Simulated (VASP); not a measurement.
A run of VASP 6.6.1 is set up as follows.

File INCAR:

```
PREC = Accurate ; ENCUT = 520
EDIFF = 1E-6 ; ISMEAR = 0
SIGMA = 0.05 ; LREAL = F
LASPH = T ; NELM = 80
ALGO = Normal ; ISIF = 2
LWAVE = F ; LCHARG = F
GGA = PS ; NBANDS = 53
```

Contents of KPOINTS:

```
Automatic mesh
0
Gamma
  4 4 4
```

POSCAR

```
Cs2ScTlBr6
1.0
    0.0000000000      5.7262418863      5.7262418863
    5.7262418863      0.0000000000      5.7262418863
    5.7262418863      5.7262418863      0.0000000000
Cs Sc Tl Br
2 1 1 6
Direct
    0.7500000000      0.7500000000      0.7500000000
    0.2500000000      0.2500000000      0.2500000000
    0.0000000000      0.0000000000      0.0000000000
    0.5000000000      0.5000000000      0.5000000000
    0.7360057934      0.2639942066      0.1941403638
    0.2290672852      0.2290672852      0.7709327148
    0.2639942066      0.7360057934      0.8058596362
    0.1941403638      0.8058596362      0.2639942066
    0.8058596362      0.1941403638      0.7360057934
    0.7709327148      0.7709327148      0.2290672852
```

Potentials or basis: VASP PAW PBE potentials, release 64 (Cs_sv, Sc_sv, Tl_d, Br).

Launch:

```bash
$ cat potpaw_PBE.64/Cs_sv/POTCAR potpaw_PBE.64/Sc_sv/POTCAR potpaw_PBE.64/Tl_d/POTCAR potpaw_PBE.64/Br/POTCAR > POTCAR
$ mpirun -np 1 vasp_std > vasp.out
```

(1) What does it give for the band gap on the k mesh?

(2) Predict the pressure.

(3) What does it give for the largest force?

Results:

(1) 2.80 eV.

(2) -0.2 GPa.

(3) 0.133 eV/Å.

Caveat: the PAW data sets were made with another functional, which shifts forces and pressure a little; spin-orbit coupling is left out, which moves the levels of the heavy elements.

Cost: the PBEsol single point behind this (10 atoms in its input) took 5.2 min on one MPI rank of Intel Xeon Platinum 8488C (Sapphire Rapids). The host was shared with other jobs.
